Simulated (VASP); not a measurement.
# Ba3SnS4 (P4/mmm) in VASP: notebook, part 2 of 3

VASP 6.6.1.

### 3 Single point, LDA

This run uses another cell than the first one, of 39.76 Å³/atom.

The input, INCAR:

```
ALGO = Normal
EDIFF = 1E-6
ENCUT = 520
ISIF = 2
ISMEAR = 0
LASPH = True
LCHARG = False
LREAL = False
LWAVE = False
NBANDS = 44
NELM = 60
PREC = Accurate
SIGMA = 0.01
```

The input, KPOINTS:

```
k-points
0
Gamma
  4 4 4
```

The input, POSCAR:

```
Ba3SnS4
1.0
    0.0000000000      6.3325770000      0.0000000000
    0.0000000000      0.0000000000      6.3325770000
    7.9325770000      0.0000000000      0.0000000000
Ba Sn S
3 1 4
Direct
    0.0000000000      0.5000000000      0.9495750246
    0.5000000000      0.0000000000      0.9495750246
    0.0000000000      0.0000000000      0.4495750246
    0.5000000000      0.5000000000      0.4495750246
    0.0000000000      0.0000000000      0.9495750246
    0.5000000000      0.0000000000      0.4495750246
    0.0000000000      0.5000000000      0.4495750246
    0.5000000000      0.5000000000      0.9495750246
```

Potentials or basis: VASP PAW LDA potentials, release 64 (Ba_sv, Sn_d, S).

Command:

```console
$ cat potpaw_LDA.64/Ba_sv/POTCAR potpaw_LDA.64/Sn_d/POTCAR potpaw_LDA.64/S/POTCAR > POTCAR
$ mpirun -np 1 vasp_std > vasp.out
```

OUTCAR:

```text
EDIFF = 1E-6
   ENCUT = 520
   ISIF = 2
   ISMEAR = 0
   LASPH = True
   LREAL = False
   NELM = 60
   PREC = Accurate

 ion  position               nearest neighbor table
   1  0.000  0.500  0.950-   5 3.17   8 3.17   5 3.17   8 3.17   2 4.48   2 4.48   2 4.48   2 4.48

   2  0.500  0.000  0.950-   5 3.17   8 3.17   8 3.17   5 3.17   1 4.48   1 4.48   1 4.48   1 4.48

   3  0.000  0.000  0.450-   6 3.17   7 3.17   7 3.17   6 3.17
   4  0.500  0.500  0.450-   6 3.17   7 3.17   6 3.17   7 3.17
   5  0.000  0.000  0.950-   1 3.17   2 3.17   1 3.17   2 3.17
   6  0.500  0.000  0.450-   3 3.17   4 3.17   4 3.17   3 3.17
   7  0.000  0.500  0.450-   3 3.17   4 3.17   3 3.17   4 3.17
   8  0.500  0.500  0.950-   1 3.17   2 3.17   2 3.17   1 3.17

  LATTYP: Found a simple tetragonal cell.
 ALAT       =     6.3325770000
 C/A-ratio  =     1.2526617521

  Lattice vectors:

 A1 = (   0.0000000000,   6.3325770000,   0.0000000000)
 A2 = (   0.0000000000,   0.0000000000,   6.3325770000)
 A3 = (   7.9325770000,   0.0000000000,   0.0000000000)

Analysis of symmetry for initial positions (statically):
=====================================================================
 Subroutine PRICEL returns:
 Original cell was already a primitive cell.

 Routine SETGRP: Setting up the symmetry group for a
 simple tetragonal supercell.

 Subroutine GETGRP returns: Found 16 space group operations
 (whereof  8 operations were pure point group operations)
 out of a pool of 16 trial point group operations.

The static configuration has the point symmetry C_4v.
 The point group associated with its full space group is D_4h.

Analysis of symmetry for dynamics (positions and initial velocities):
=====================================================================
 Subroutine PRICEL returns:
 Original cell was already a primitive cell.

 Routine SETGRP: Setting up the symmetry group for a
 simple tetragonal supercell.

 Subroutine GETGRP returns: Found 16 space group operations
 (whereof  8 operations were pure point group operations)
 out of a pool of 16 trial point group operations.

The dynamic configuration has the point symmetry C_4v.
 The point group associated with its full space group is D_4h.

 Subroutine INISYM returns: Found 16 space group operations
 (whereof  8 operations are pure point group operations),
 and found     1 'primitive' translations

----------------------------------------------------------------------------------------

                                     Primitive cell

  volume of cell :     318.1085

  direct lattice vectors                    reciprocal lattice vectors
     0.000000000  6.332577000  0.000000000     0.000000000  0.157913595  0.000000000
     0.000000000  0.000000000  6.332577000     0.000000000  0.000000000  0.157913595
     7.932577000  0.000000000  0.000000000     0.126062438  0.000000000  0.000000000

  length of vectors
     6.332577000  6.332577000  7.932577000     0.157913595  0.157913595  0.126062438

  position of ions in fractional coordinates (direct lattice)
     0.000000000  0.500000000  0.949575025
     0.500000000  0.000000000  0.949575025
     0.000000000  0.000000000  0.449575025
     0.500000000  0.500000000  0.449575025
[... 47 lines left out ...]
  0.250000  0.250000  0.000000      4.000000
  0.500000  0.250000  0.000000      4.000000
  0.500000  0.500000  0.000000      1.000000
[... 10 lines left out ...]
  0.500000  0.250000  0.500000      4.000000
  0.500000  0.500000  0.500000      1.000000
   k-points           NKPTS =     18   k-points in BZ     NKDIM =     18   number of bands    NBANDS=     44
   number of dos      NEDOS =    301   number of ions     NIONS =      8
   total plane-waves  NPLWV = 138240
   dimension x,y,z NGX =    48 NGY =   48 NGZ =   60
   dimension x,y,z NGXF=    96 NGYF=   96 NGZF=  120
   ions per type =               3   1   4
   NGX,Y,Z   is equivalent  to a cutoff of  12.60, 12.60, 12.57 a.u.
   NGXF,Y,Z  is equivalent  to a cutoff of  25.20, 25.20, 25.15 a.u.
 SYSTEM =  unknown system
   PREC   = accura    normal or accurate (medium, high low for compatibility)
   ISTART =      0    job   : 0-new  1-cont  2-samecut
   ICHARG =      2    charge: 1-file 2-atom 10-const
   ISPIN  =      1    spin polarized calculation?
   LNONCOLLINEAR =      F non collinear calculations
   LSORBIT =      F    spin-orbit coupling
   LASPH  =      T    aspherical Exc in radial PAW
   ENCUT  =  520.0 eV  38.22 Ry    6.18 a.u.  11.77 11.77 14.75*2*pi/ulx,y,z
   NELM   =     60;   NELMIN=  2; NELMDL= -5     # of ELM steps
   EDIFF  = 0.1E-05   stopping-criterion for ELM
   LREAL  =      F    real-space projection
   EDIFFG = 0.1E-04   stopping-criterion for IOM
   NSW    =      0    number of steps for IOM
   IBRION =     -1    ionic relax: 0-MD 1-quasi-New 2-CG
   NFREE  =      0    steps in history (QN), initial steepest desc. (CG)
   ISIF   =      2    stress and relaxation
   ISYM   =      2    0-nonsym 1-usesym 2-fastsym
   POTIM  = 0.5000    time-step for ionic-motion
   TEBEG  =    0.0;   TEEND  =   0.0 temperature during run
   PSTRESS=    0.0 pullay stress
   NELECT =      68.0000    total number of electrons
   NUPDOWN=      -1.0000    fix difference up-down
   EMIN   =  10.00;   EMAX   =-10.00  energy-range for DOS
   EFERMI =   0.00;   METHOD = LEGACY
   ISMEAR =     0;   SIGMA  =   0.01  broadening in eV -4-tet -1-fermi 0-gaus
   EFERMI_NEDOS =   21; number of points for ismear=-14 and -15
   IALGO  =     38    algorithm
   IMIX   =      4    mixing-type and parameters
     AMIX     =   0.40;   BMIX     =  1.00
     AMIX_MAG =   1.60;   BMIX_MAG =  1.00
  volume/ion in A,a.u.               =      39.76       268.34
  Fermi-wavevector in a.u.,A,eV,Ry     =   0.978857  1.849772 13.036580  0.958162
  Thomas-Fermi vector in A             =   2.109665
   LORBIT       =      0    0 simple, 1 ext, 2 COOP (PROOUT), +10 PAW based schemes
   GGA     = CA    functional components
   LHFCALC =     F    Hartree Fock is set to
   AEXX    =    0.0000 exact exchange contribution
   IVDW    =     0    specifies the selected vdW correction
   LEPSILON=     F    determine dielectric tensor
   LRPA    =     F    only Hartree local field effects (RPA)
 non-spin polarized calculation
 Gauss-broadening in eV      SIGMA  =   0.01
  energy-cutoff  :      520.00
  volume of cell :      318.11
 maximum number of plane-waves:      8622
 NGX is ok and might be reduce to    48
   NGX = 23   NGY = 23   NGZ = 29

 number of electron      68.0000014 magnetization

 Free energy of the ion-electron system (eV)
  ---------------------------------------------------
  ext. energy  EPLUGINS =         0.00000000
  ---------------------------------------------------
  free energy    TOTEN  =       -40.30083577 eV

  energy without entropy =      -40.30083577  energy(sigma->0) =      -40.30083577

 E-fermi :   0.9011     XC(G=0):  -8.1056

 val. band max:        0.8026287923   @ k =   0.5000   0.5000   0.5000
 cond. band min:       1.4273354966   @ k =   0.5000   0.5000   0.5000
 fundamental gap:      0.6247067043
 Fermi energy:         0.9011254349

 k-point     1 :       0.0000    0.0000    0.0000
  band No.  band energies     occupation
      1     -26.0371      2.00000
      2     -25.9676      2.00000
      3     -25.9364      2.00000
      4     -20.7586      2.00000
      5     -20.7369      2.00000
      6     -20.7369      2.00000
[... 835 lines left out ...]
     43       5.9429      0.00000
     44       5.9592      0.00000

------------------------ aborting loop because EDIFF is reached ----------------------------------------

  FORCE on cell =-STRESS in cart. coord.  units (eV):
  Direction    XX          YY          ZZ          XY          YZ          ZX
  --------------------------------------------------------------------------------------
  -------------------------------------------------------------------------------------
  Total      -12.5240561    -10.4679071    -10.4679071      0.0000000      0.0000000      0.0000000
  in kB      -63.0783509    -52.7224020    -52.7224020      0.0000000      0.0000000      0.0000000
  external PRESSURE =     -56.1743850 kB  Pullay stress =       0.0000000 kB

 VOLUME and BASIS-vectors are now :
 -----------------------------------------------------------------------------
  energy-cutoff  :      520.00
  volume of cell :      318.11
      direct lattice vectors                 reciprocal lattice vectors
     0.000000000  6.332577000  0.000000000     0.000000000  0.157913595  0.000000000
     0.000000000  0.000000000  6.332577000     0.000000000  0.000000000  0.157913595
     7.932577000  0.000000000  0.000000000     0.126062438  0.000000000  0.000000000

 POSITION                                       TOTAL-FORCE (eV/Angst)
 -----------------------------------------------------------------------------------
      7.53258      0.00000      3.16629         0.000000      0.000000     -0.000000
      7.53258      3.16629      0.00000        -0.000000      0.000000     -0.000000
      3.56629      0.00000      0.00000         0.000000     -0.000000     -0.000000
      3.56629      3.16629      3.16629         0.000000      0.000000     -0.000000
      7.53258      0.00000      0.00000         0.000000      0.000000     -0.000000
      3.56629      3.16629      0.00000         0.000000      0.000000     -0.000000
      3.56629      0.00000      3.16629        -0.000000      0.000000     -0.000000
      7.53258      3.16629      3.16629         0.000000      0.000000      0.000000
 -----------------------------------------------------------------------------------
    total drift:                                0.000028      0.000000     -0.000000

  FREE ENERGIE OF THE ION-ELECTRON SYSTEM (eV)
  ---------------------------------------------------
  free  energy   TOTEN  =       -40.3008357653 eV

  energy  without entropy=      -40.3008357653  energy(sigma->0) =      -40.30083577
```

Run time: 2.6 min. Hardware: 1 thread of Intel Xeon 6975P-C (Granite Rapids), shared host; peak memory 0.4 GiB.

What came out:

* Free energy: -40.3008 eV
* Pressure: -5.6 GPa
* Band gap on the k mesh: 0.62 eV

Stress tensor (GPa, compression positive):
```
-6.31  0.00  0.00
 0.00 -5.27  0.00
 0.00  0.00 -5.27
```

Caveat: the cell stands under tension; semilocal functionals underestimate gaps, and a narrow one can read as zero; spin-orbit coupling is left out, which moves the levels of the heavy elements. A k mesh can miss the band edges.

(Part 2 of 3 ends here.)
